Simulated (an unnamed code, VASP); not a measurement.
# Cross-check of EuO between VASP and the unnamed code

Wanted: the spread between two codes on one cell, functional and k mesh. The cell is taken from a series of VASP runs on this material, whose earlier steps may have relaxed, scaled or displaced it; both programs get it as it stands.

Main program and level: unnamed code; plane waves, with VASP 6.6.1 beside it; relaxation of cell and atoms at LDA and relaxation of cell and atoms at LDA, DFT+U.

### 1. The structure

Symmetry: Fm-3m, No. 225, cubic system. The conventional cell has a = 4.905 Å, b = 4.905 Å, c = 4.905 Å, α = 90.00°, β = 90.00°, γ = 90.00°. Nearest to Eu lie 6 O at 2.45 Å. O has 6 Eu at 2.45 Å nearest. Farther neighbours and most contacts between anions are not listed.

### 2. The unnamed code: relaxation of cell and atoms, LDA

The unnamed code runs on its default PAW (the set named soft_2) files.

The relaxed volume is the usual yardstick between codes: its relative difference is about their pressure difference at one cell divided by the bulk modulus.

input.yaml

```yaml
crystal:
  lattice:
    - [0.0, 2.452665733, 2.452665733]
    - [2.452665733, 0.0, 2.452665733]
    - [2.452665733, 2.452665733, 0.0]
  atoms:
    - { symbol: Eu, position: [0.0, 0.0, 0.0], spin: 7.0 }
    - { symbol: O, position: [0.5, 0.5, 0.5] }
hamiltonian:
  xc: lda
  pseudopotentials: { kind: paw }
magnetization:
  spin_polarized: true
kpoints:
  mp_grid: { grid: [16, 16, 16] }
scf:
  occupations: { method: methfessel_paxton, width: 0.15 }
relax:
  f_tol: 0.01
  max_steps: 60
  cell: { stress_tol: 0.05 }
output:
  forces: true
  stress: true
```

Started as:

```console
$ dft run input.yaml --threads 4 --pin off --max-ram 9216MiB --backend cpu --events-out ev --progress --plain --runs-dir out
```

Numbers of over 12 decimals in the logs are rounded to 6 here.

Output:

```text
Engine: dft, x86_64-unknown-linux-gnu
Pseudopotentials: kind: paw
Pseudopotential: Eu, paw, valence charge 17, recommended cutoff 420 eV (normal), Eu.paw
Pseudopotential: O, paw, valence charge 6, recommended cutoff 420 eV (normal), O.paw
Functional definition: SPW92
  exchange = slater_x
  correlation = pw_c
Crystal: 2 atoms, lattice volume = 29.508 Å³
Basis set: ecut = 420 eV, 561 PW (Γ)
Bands: 19, of which v1, the nominal top of the filled ones, is band 12 counted from 1 (11 counted from 0)
Symmetry: 48 space group operations
Space group: Fm-3m (ITA 225), of the structure as read, at distance tolerance 3.1e-5 Å
Magnetic group: BNS 225.116 (UNI 1618), of the structure as read, at distance tolerance 3.1e-5 Å
k-points: 145 of 4096
Non-local potential: Eu, projectors of the file, l = 0: 3, l = 1: 2, l = 2: 2, l = 3: 3
Non-local potential: O, projectors of the file, l = 0: 2, l = 1: 2, l = 2: 1
PAW form: soft (Blöchl's): semilocal exchange-correlation on the pseudo side does not see the compensation charge
PAW frozen core: Eu, regenerated for the run's functional, and the local potential with it (the file was generated under x = pbe(κ = 0.804, μ = 0.219515), c = pbe(β = 0.066725))
PAW frozen core: O, regenerated for the run's functional, and the local potential with it (the file was generated under x = pbe(κ = 0.804, μ = 0.219515), c = pbe(β = 0.066725))
PAW one-centre angular grid: Eu, 590 points (default); XC on 64 Gauss nodes
PAW one-centre angular grid: O, 110 points (default); XC on 64 Gauss nodes
Initial density: superposition of atomic densities (chi_scale 0.1, normalization cell)
Starting moments: Σ|m| = 7 μB on 1 of 2 sites
Initial wavefunctions: pseudopotential atomic-orbital guess
Functional: x = slater, c = lda
SCF iter   1: F=—  HF=-9125.215290 eV  |F-HF|=—  |Δ(HF+E_count)|=         —  Δρ=6.58e-2 (↑5.87e-2 ↓6.58e-2)  dr2=4.69e0  dr2_m=1.65e-1  M=6.681 μB ∫|m|=6.760 μB  β_m=0.30  ethr=3.10e-3  ⟨swp⟩=5.1  Hψ=23503  notcnv=0
Mixer restart at iter 1: flushing history
preconditioner: auto → Kerker (q_TF=auto, 2.617 Å⁻¹)  [metal: Δε(μ)=0.015 eV  Ē_g=13.657 eV  σ=0.150 eV  W_gap=0.06  n_scr=14 (ndim 8)  ℏωp=31.3 eV  f_vac=0.000  D(μ)=3.99/eV (n_scr^D=58)]
spin=Collinear: Kerker preconditioning applied to the charge; magnetization (m = ρ↑ − ρ↓) channel mixes plain (no charge-response kernel on spin).
SCF iter   2: F=—  HF=-9124.383658 eV  |F-HF|=—  |Δ(HF+E_count)|=   8.32e-1  Δρ=3.36e-2 (↑2.97e-2 ↓3.36e-2)  dr2=1.18e0  dr2_m=9.30e-2  M=6.675 μB ∫|m|=6.779 μB  β_m=0.43  ethr=3.10e-3  ⟨swp⟩=2.1  Hψ=11619  notcnv=0  defer=314
SCF iter   3: F=—  HF=-9124.251633 eV  |F-HF|=—  |Δ(HF+E_count)|=   1.32e-1  Δρ=1.78e-2 (↑1.78e-2 ↓1.39e-2)  dr2=1.29e-1  dr2_m=2.27e-2  M=6.693 μB ∫|m|=6.829 μB  β_m=0.72  ethr=3.10e-3  ⟨swp⟩=2.3  Hψ=10014  notcnv=0  defer=316
SCF iter   4: F=—  HF=-9124.387560 eV  |F-HF|=—  |Δ(HF+E_count)|=   1.36e-1  Δρ=1.10e-2 (↑1.10e-2 ↓3.46e-3)  dr2=4.52e-2  dr2_m=6.40e-3  M=6.771 μB ∫|m|=6.923 μB  β_m=0.86  ethr=5.62e-4  ⟨swp⟩=2.6  Hψ=9837  notcnv=0  defer=312
SCF iter   5: F=—  HF=-9124.422223 eV  |F-HF|=—  |Δ(HF+E_count)|=         —  Δρ=3.49e-3 (↑3.49e-3 ↓2.08e-3)  dr2=8.97e-3  dr2_m=3.48e-4  M=6.794 μB ∫|m|=6.947 μB  β_m=0.86  ethr=1.97e-4  ⟨swp⟩=2.1  Hψ=10110  notcnv=0  defer=312
Mixer restart at iter 5: flushing history
SCF iter   6: F=—  HF=-9124.428154 eV  |F-HF|=—  |Δ(HF+E_count)|=   5.93e-3  Δρ=4.47e-3 (↑4.47e-3 ↓1.30e-3)  dr2=8.93e-3  dr2_m=9.68e-4  M=6.814 μB ∫|m|=6.970 μB  β_m=0.93  ethr=3.90e-5  ⟨swp⟩=2.1  Hψ=8918  notcnv=0  defer=312
SCF iter   7: F=—  HF=-9124.433056 eV  |F-HF|=—  |Δ(HF+E_count)|=   4.90e-3  Δρ=1.58e-3 (↑1.58e-3 ↓8.73e-4)  dr2=7.58e-4  dr2_m=1.76e-4  M=6.817 μB ∫|m|=6.973 μB  β_m=0.82  ethr=3.88e-5  ⟨swp⟩=2.0  Hψ=10307  notcnv=0  defer=312
SCF iter   8: F=—  HF=-9124.432415 eV  |F-HF|=—  |Δ(HF+E_count)|=   6.42e-4  Δρ=3.10e-4 (↑2.63e-4 ↓3.10e-4)  dr2=8.74e-5  dr2_m=6.11e-7  M=6.829 μB ∫|m|=6.986 μB  β_m=0.91  ethr=3.30e-6  ⟨swp⟩=2.0  Hψ=10930  notcnv=0  defer=312
SCF iter   9: F=—  HF=-9124.421305 eV  |F-HF|=—  |Δ(HF+E_count)|=         —  Δρ=1.66e-3 (↑1.66e-3 ↓3.25e-4)  dr2=6.76e-4  dr2_m=2.01e-4  M=6.844 μB ∫|m|=7.006 μB  β_m=0.91  ethr=3.80e-7  ⟨swp⟩=2.1  Hψ=8557  notcnv=0  defer=312
Mixer restart at iter 9: flushing history
iteration 9: the input's own smearing fills from here on; a Gaussian of 0.15 eV has filled iterations ahead of it
SCF iter  10: F=—  HF=-9124.421801 eV  |F-HF|=—  |Δ(HF+E_count)|=   4.96e-4  S|Δr|=    0.00e0  Δρ=3.38e-3 (↑3.38e-3 ↓5.64e-4)  dr2=2.72e-3  dr2_m=7.72e-4  M=6.834 μB ∫|m|=6.997 μB  β_m=0.46  ethr=3.80e-7  ⟨swp⟩=3.1  Hψ=11240  notcnv=0  defer=312  recentre
SCF iter  11: F=—  HF=-9124.421250 eV  |F-HF|=—  |Δ(HF+E_count)|=   5.51e-4  S|Δr|=    0.00e0  Δρ=9.55e-4 (↑9.55e-4 ↓1.84e-4)  dr2=2.25e-4  dr2_m=6.81e-5  M=6.844 μB ∫|m|=7.007 μB  β_m=0.55  ethr=3.80e-7  ⟨swp⟩=3.1  Hψ=11051  notcnv=0  defer=312
SCF iter  12: F=—  HF=-9124.421223 eV  |F-HF|=—  |Δ(HF+E_count)|=   2.71e-5  S|Δr|=    0.00e0  Δρ=1.10e-4 (↑1.10e-4 ↓5.12e-5)  dr2=2.51e-6  dr2_m=1.28e-6  M=6.842 μB ∫|m|=7.007 μB  β_m=0.55  ethr=3.80e-7  ⟨swp⟩=2.3  Hψ=8315  notcnv=0  defer=312
SCF iter  13: F=—  HF=-9124.421224 eV  |F-HF|=—  |Δ(HF+E_count)|=   7.26e-7  S|Δr|=    0.00e0  Δρ=7.42e-5 (↑7.42e-5 ↓4.73e-5)  dr2=8.66e-7  dr2_m=6.66e-7  M=6.842 μB ∫|m|=7.007 μB  β_m=0.78  ethr=1.09e-8  ⟨swp⟩=2.5  Hψ=8494  notcnv=0  defer=312
SCF iter  14: F=-9124.421225 eV  HF=-9124.421225 eV  |F-HF|=3.67e-8  |Δ(HF+E_count)|=   4.74e-7  S|Δr|=    0.00e0  Δρ=6.72e-6 (↑6.72e-6 ↓5.89e-6)  dr2=4.25e-8  dr2_m=5.47e-10  M=6.843 μB ∫|m|=7.008 μB  ethr=4.35e-10  ⟨swp⟩=3.8  Hψ=22060  notcnv=0
SCF 1 converged in 14 iterations: F = -9124.421225 eV  dr2 = 4.25e-8
  greatest PAW one-centre occupation: 1.000 electrons in one spin orbital (limit 2), on the Eu atom at site 0 (counted from 0), in its partial waves of l = 0
relax step   1: F+E_penalty+E_count = -9124.42122451 eV  Δ(F+E_penalty+E_count) = +0.000e0 eV  max|allowed force component| = 9.039e-30 eV/Å  Δτ_max = 0.0000 Å  P = -0.207 GPa  Ω = 29.508 Å³  (14 SCF iters, dr2 threshold 1.00e-7 eV, accepted)
[...]
relax step   2: F+E_penalty+E_count = -9124.42155362 eV  Δ(F+E_penalty+E_count) = -3.291e-4 eV  max|allowed force component| = 8.562e-30 eV/Å  Δτ_max = 0.0000 Å  P = +0.163 GPa  Ω = 29.428 Å³  energy of the carried Pulay correction = +3.181e-4 eV  (6 SCF iters, dr2 threshold 1.07e-7 eV, accepted)
[...]
relax step   3: F+E_penalty+E_count = -9124.42143153 eV  Δ(F+E_penalty+E_count) = +1.221e-4 eV  max|allowed force component| = 8.530e-30 eV/Å  Δτ_max = 0.0000 Å  P = -0.000 GPa  Ω = 29.463 Å³  energy of the carried Pulay correction = +1.782e-4 eV  (6 SCF iters, dr2 threshold 6.64e-8 eV, accepted)
[...]
relax step   4: F+E_penalty+E_count = -9124.42123724 eV  Δ(F+E_penalty+E_count) = +1.943e-4 eV  max|allowed force component| = 6.122e-30 eV/Å  Δτ_max = 0.0000 Å  P = -0.009 GPa  Ω = 29.463 Å³  stress off target by 8.56e-3 GPa  SCF on the basis re-selected at this cell (its energy is not comparable with the rows above)  (6 SCF iters)
basis re-selected at this cell: Δ(F+E_penalty+E_count) = +1.943e-4 eV, ΔP = -0.008 GPa vs the last step (what re-selecting the basis moved, of the pressure what is left beyond the Pulay correction that the steps carried, after the strain that the cell walked since its last selection, with what the two solves' SCF thresholds leave and, on support functions, any second-order correction that the steps lacked; it is no m [...]
SCF converged after 6 iterations
Stability not checked: this state was not tested for a lower state beside it, because cold or Methfessel-Paxton smearing, or corrected tetrahedra, fill the levels in a way that the test cannot read (fill_not_monotonic; see scf.lower_state_search)
Magnetization: 6.8417 μB (14.9209 up, 8.0791 down)
Absolute magnetization: 7.0068 μB (∫|ρ↑−ρ↓|, with the PAW one-centre terms)
Spin contamination: 0.0185 ħ² per cell (⟨S²⟩ above its minimum at these occupations)
Per-site moments (μB) at R_I (Å): [(6.466187, 1.011211), (-0.063289, 1.011211)]
Free energy (F): -9124.421237 eV
Harris-Foulkes:  -9124.421237 eV  (|F-HF|=1.27e-11)
Internal energy: -9124.432049 eV  (E = F + TS)
E sigma→0 (E₀):  -9124.423940 eV
Entropy (-TS):   0.010812 eV (5.406 meV/atom)
Fermi energy:    16.022793 eV
--- Per-component energies (eV) ---
  E_band       = 105.528882
  E_kinetic    = 537.533423
  E_local      = -1772.189566  (includes V_loc(G=0)·N_el)
  E_nonlocal   = 515.786558
  E_hartree    = 690.936383
  E_xc         = -254.362134
  E_vxc        = -303.671704  (∫ρ·V_xc dr)
  E_paw        = -6328.732861  (= ΣΔE_a)
  E_vpaw       = -253.805156  (= ΣTr[D̂ρ^β])
  E_aug_tail   = 0.002461  (compensation charges beyond the density's cutoff)
  E_ewald      = -2514.638123
  E_core_change = 1.231810  (= ΣΔE_core)
  E_smearing   = 0.010812  (= −TS)
  E_closure    = -0.000000  (closes the sum)
  Σ components = -9124.421237   (vs F -9124.421237, Δ=0.00e0)
--- Forces (eV/Å), atoms counted from 1 ---
  atom   1  Eu    -0.00000000     0.00000000    -0.00000000
  atom   2  O      0.00000000    -0.00000000     0.00000000
  max |Σ_I F_I| component: 1.19e-29 eV/Å
--- Stress (GPa, compression-positive) ---
       -0.008557      -0.000000      -0.000000
       -0.000000      -0.008557      -0.000000
       -0.000000      -0.000000      -0.008557
  P = ⅓ Tr σ = -0.0086 GPa (-0.086 kbar)
--- Relaxed structure (3 steps of the walk, 3 accepted, 1 SCFs on fresh bases) ---
  F+E_penalty+E_count = -9124.42123724 eV   max|allowed force component| = 6.122e-30 eV/Å   (the final SCF, on the basis selected at the relaxed cell)
  cell:  # Å, volume = 29.4635 Å³
    - [0, 2.451421, 2.451421]
    - [2.451421, 0, 2.451421]
    - [2.451421, 2.451421, 0]
  atoms:
    - { symbol: Eu, position: [0, 0, 0] }
    - { symbol: O, position: [0.5, 0.5, 0.5] }
```

The job ended after 8.2 s (4 threads of Intel Xeon at 2.60GHz (Ice Lake), shared host; peak memory 0.52 GiB).

### 3. VASP: relaxation of cell and atoms, LDA

The same cell, functional (in two slightly different forms), mesh and smearing now go to VASP, with its own data sets and cutoff.

Lines of VASP's logs that name or quote its potential files are left out.

INCAR

```
SYSTEM = EuO
PREC = Accurate
ENCUT = 520
EDIFF = 1E-06
NELM = 150
ISMEAR = 1
SIGMA = 0.15
LREAL = .FALSE.
ALGO = Normal
GGA = CA
NBANDS = 23
ISPIN = 2
MAGMOM = 7 0
LMAXMIX = 6
AMIX = 0.2
BMIX = 1E-04
AMIX_MAG = 0.8
BMIX_MAG = 1E-04
LORBIT = 11
LWAVE = .FALSE.
LCHARG = .FALSE.
KPAR = 4
IBRION = 2
NSW = 50
ISIF = 3
EDIFFG = -0.006
```

POSCAR

```
EuO
1.0
    0.0000000000      2.4526657330      2.4526657330
    2.4526657330      0.0000000000      2.4526657330
    2.4526657330      2.4526657330      0.0000000000
Eu O
1 1
Direct
    0.0000000000      0.0000000000      0.0000000000
    0.5000000000      0.5000000000      0.5000000000
```

KPOINTS

```
Automatic mesh
0
Gamma
16 16 16
0 0 0
```

PAW data sets: Eu and O (PBE family, release 64).

Started as:

```console
$ mpirun -np 4 vasp_std
```

Output:

```text
[banner, memory and clock lines left out]
running    4 mpi-ranks, on    1 nodes
 distrk:  each k-point on    1 cores,    4 groups
 distr:  one band on    1 cores,    1 groups

 POSCAR found type information on POSCAR EuO
 POSCAR found :  2 types and       2 ions
|                                                                             |
|               ----> ADVICE to this user running VASP <----                  |
|                                                                             |
|     You enforced a specific xc type in the INCAR file but a different       |
|     [... a line on the potential file left out ...]
|     I HOPE YOU KNOW WHAT YOU ARE DOING!                                     |
|                                                                             |

 LDA part: xc-table for (Slater(with rela. corr.)+CA(PZ))
 , standard interpolation
 POSCAR, INCAR and KPOINTS ok, starting setup
 FFT: planning ... GRIDC
 FFT: planning ... GRID_SOFT
 FFT: planning ... GRID
 WAVECAR not read
 entering main loop
       N       E                     dE             d eps       ncg     rms          rms(c)
DAV:   1     0.135407564001E+03    0.13541E+03   -0.87504E+03 18839   0.481E+03
DAV:   2    -0.614349867510E+01   -0.14155E+03   -0.12337E+03 18479   0.412E+02
DAV:   3    -0.204510296210E+02   -0.14308E+02   -0.13948E+02 18301   0.103E+02
DAV:   4    -0.224855785953E+02   -0.20345E+01   -0.19960E+01 25381   0.231E+01
DAV:   5    -0.225383082361E+02   -0.52730E-01   -0.52523E-01 19515   0.545E+00    0.339E+01
DAV:   6    -0.234508599087E+02   -0.91255E+00   -0.65979E+00 22491   0.453E+01    0.280E+01
DAV:   7    -0.233155661551E+02    0.13529E+00   -0.10879E+00 20190   0.159E+01    0.215E+01
DAV:   8    -0.232662673722E+02    0.49299E-01   -0.18782E-01 22336   0.585E+00    0.158E+01
DAV:   9    -0.232417773219E+02    0.24490E-01   -0.69991E-02 22724   0.577E+00    0.546E+00
DAV:  10    -0.232344411264E+02    0.73362E-02   -0.61721E-02 21017   0.492E+00    0.566E-01
DAV:  11    -0.232341381842E+02    0.30294E-03   -0.66526E-03 21764   0.111E+00    0.577E-01
DAV:  12    -0.232340608259E+02    0.77358E-04   -0.24654E-04 23505   0.102E-01    0.498E-01
DAV:  13    -0.232338739969E+02    0.18683E-03   -0.55578E-05 20602   0.947E-02    0.401E-01
DAV:  14    -0.232336536962E+02    0.22030E-03   -0.27519E-04 18009   0.216E-01    0.185E-01
DAV:  15    -0.232336469842E+02    0.67119E-05   -0.22091E-05 21095   0.407E-02    0.681E-02
DAV:  16    -0.232336469989E+02   -0.14696E-07   -0.13341E-06 12924   0.129E-02
   1 F= -.23233647E+02 E0= -.23237409E+02  d E =-.232336E+02  mag=     6.8260
 curvature:   0.00 expect dE= 0.000E+00 dE for cont linesearch  0.000E+00
 trial: gam= 0.00000 g(F)=  0.463E-59 g(S)=  0.568E-05 ort = 0.000E+00 (trialstep = 0.100E+01)
 search vector abs. value=  0.568E-05
 reached required accuracy - stopping structural energy minimisation
```

Parts of OUTCAR (step 3):

```text
ion  position               nearest neighbor table
   1  0.000  0.000  0.000-   2 2.45   2 2.45   2 2.45   2 2.45   2 2.45   2 2.45
   2  0.500  0.500  0.500-   1 2.45   1 2.45   1 2.45   1 2.45   1 2.45   1 2.45

  LATTYP: Found a face centered cubic cell.
 ALAT       =     4.9053314660

 Subroutine GETGRP returns: Found 48 space group operations
 (whereof 48 operations were pure point group operations)

The static configuration has the point symmetry O_h .

 Found    145 irreducible k-points:

   k-points           NKPTS =    145   k-points in BZ     NKDIM =    145   number of bands    NBANDS=     23

   dimension x,y,z NGX =    28 NGY =   28 NGZ =   28
   dimension x,y,z NGXF=    56 NGYF=   56 NGZF=   56

   ENCUT  =  520.0 eV  38.22 Ry    6.18 a.u.   6.45  6.45  6.45*2*pi/ulx,y,z

   NELECT =      23.0000    total number of electrons

 k-points in reciprocal lattice and weights: Automatic mesh
   0.00000000  0.00000000  0.00000000       0.000
   0.06250000  0.00000000  0.00000000       0.002
   0.12500000  0.00000000  0.00000000       0.002
   0.18750000  0.00000000  0.00000000       0.002
   0.25000000  0.00000000  0.00000000       0.002
   0.31250000  0.00000000  0.00000000       0.002
   0.37500000  0.00000000  0.00000000       0.002
   0.43750000  0.00000000  0.00000000       0.002
   0.50000000  0.00000000  0.00000000       0.001
[...]
-0.31250000  0.50000000  0.18750000       0.003
  -0.25000000  0.50000000  0.25000000       0.001

 average (electrostatic) potential at core
       1 -37.4491       2 -70.7416

 E-fermi :   5.2086

 spin component 1
 k-point     1 :       0.0000    0.0000    0.0000
  band No.  band energies     occupation
    ...
      8       0.9321      1.00000
      9       4.4566      1.00000
     10       4.9945      1.03074
     11       4.9945      1.03074
     12       4.9945      1.03074
     13       5.3828     -0.03478
     14       5.3828     -0.03478
     15       5.3828     -0.03478
     16       5.7335     -0.00000
     17       6.8184     -0.00000
    ...

 k-point     2 :       0.0625    0.0000    0.0000
  band No.  band energies     occupation
    ...
      8       0.8744      1.00000
      9       4.4473      1.00000
     10       4.9702      1.02358
     11       4.9702      1.02358
     12       4.9950      1.03086
     13       5.3057      0.05983
     14       5.3405     -0.00767
     15       5.3405     -0.00767
     16       5.9754     -0.00000
     17       6.8574     -0.00000
    ...

 k-point     3 :       0.1250    0.0000    0.0000
  band No.  band energies     occupation
    ...
      9       4.4265      1.00000
     10       4.9116      1.00852
     11       4.9116      1.00852
     12       4.9962      1.03116
     13       5.1838      0.63781
     14       5.2434      0.30958
     15       5.2434      0.30958
     16       6.5682     -0.00000
     17       6.9567     -0.00000
     18       7.2656     -0.00000
    ...

 k-point     4 :       0.1875    0.0000    0.0000
  band No.  band energies     occupation
    ...
     11       4.8433      1.00154
     12       4.9980      1.03162
     13       5.0800      1.00331
     14       5.1388      0.85043
     15       5.1388      0.85043
     16       7.0919     -0.00000
     17       7.3888     -0.00000
     18       7.7505     -0.00000
     19       7.7505     -0.00000
     20      10.6203      0.00000
    ...

 k-point     5 :       0.2500    0.0000    0.0000
  band No.  band energies     occupation
    ...
     11       4.7814      1.00021
     12       5.0001      1.03213
     13       5.0099      1.03412
     14       5.0523      1.02895
     15       5.0523      1.02895
     16       7.2542     -0.00000
     17       8.3374      0.00000
     18       8.3400      0.00000
     19       8.3400      0.00000
     20      11.3914      0.00000
    ...

 k-point     6 :       0.3125    0.0000    0.0000
  band No.  band energies     occupation
    ...
     11       4.7324      1.00003
     12       4.9698      1.02343
     13       4.9899      1.02949
     14       4.9899      1.02949
     15       5.0022      1.03262
     16       7.4388     -0.00000
     17       8.9711      0.00000
     18       8.9711      0.00000
     19       9.3155      0.00000
     20      12.2153      0.00000
    ...

  Total        0.0088602      0.0088602      0.0088602     -0.0000000     -0.0000000      0.0000000
  in kB        0.4810702      0.4810702      0.4810702     -0.0000000     -0.0000000      0.0000000
  external PRESSURE =       0.4810702 kB  Pullay stress =       0.0000000 kB

  energy-cutoff  :      520.00
  volume of cell :       29.51
      direct lattice vectors                 reciprocal lattice vectors
     0.000000000  2.452665733  2.452665733    -0.203859822  0.203859822  0.203859822
     2.452665733  0.000000000  2.452665733     0.203859822 -0.203859822  0.203859822
     2.452665733  2.452665733  0.000000000     0.203859822  0.203859822 -0.203859822

 POSITION                                       TOTAL-FORCE (eV/Angst)
 -----------------------------------------------------------------------------------
      0.00000      0.00000      0.00000        -0.000000     -0.000000     -0.000000
      2.45267      2.45267      2.45267         0.000000      0.000000      0.000000
 -----------------------------------------------------------------------------------
    total drift:                                0.000000      0.000000      0.000000

  FREE ENERGIE OF THE ION-ELECTRON SYSTEM (eV)
  ---------------------------------------------------
  free  energy   TOTEN  =       -23.2336469989 eV

  energy  without entropy=      -23.2449339423  energy(sigma->0) =      -23.23740931

 reached required accuracy - stopping structural energy minimisation

 total charge
# of ion       s       p       d       f       tot
--------------------------------------------------
    1        2.030   5.723   0.526   6.549  14.828
    2        1.546   3.418   0.000   0.000   4.964
--------------------------------------------------
tot          3.576   9.141   0.526   6.549  19.792

 magnetization (x)
# of ion       s       p       d       f       tot
--------------------------------------------------
    1       -0.007  -0.076   0.138   6.465   6.520
    2       -0.005  -0.075   0.000   0.000  -0.081
--------------------------------------------------
tot         -0.012  -0.152   0.138   6.465   6.440

[... 6 further parts left out ...]
```

Oxides and halides of Eu are often magnetic insulators, and a metal at this level, without U or exact exchange, may be an artefact.

[end of part 1 of 2]

[Lines on the potential files, build, host, timing and source positions are cut from VASP's logs without a mark.]

[Logs are printed without paths, hosts, clocks, repeated set-up lines and the standing remarks that a program may print on its own settings, such as how far it seeks lower states.]

[Hosts, paths, dates, database ids (printed as entryN), source tags and the programs' standing remarks are cut or masked in the printed files.]
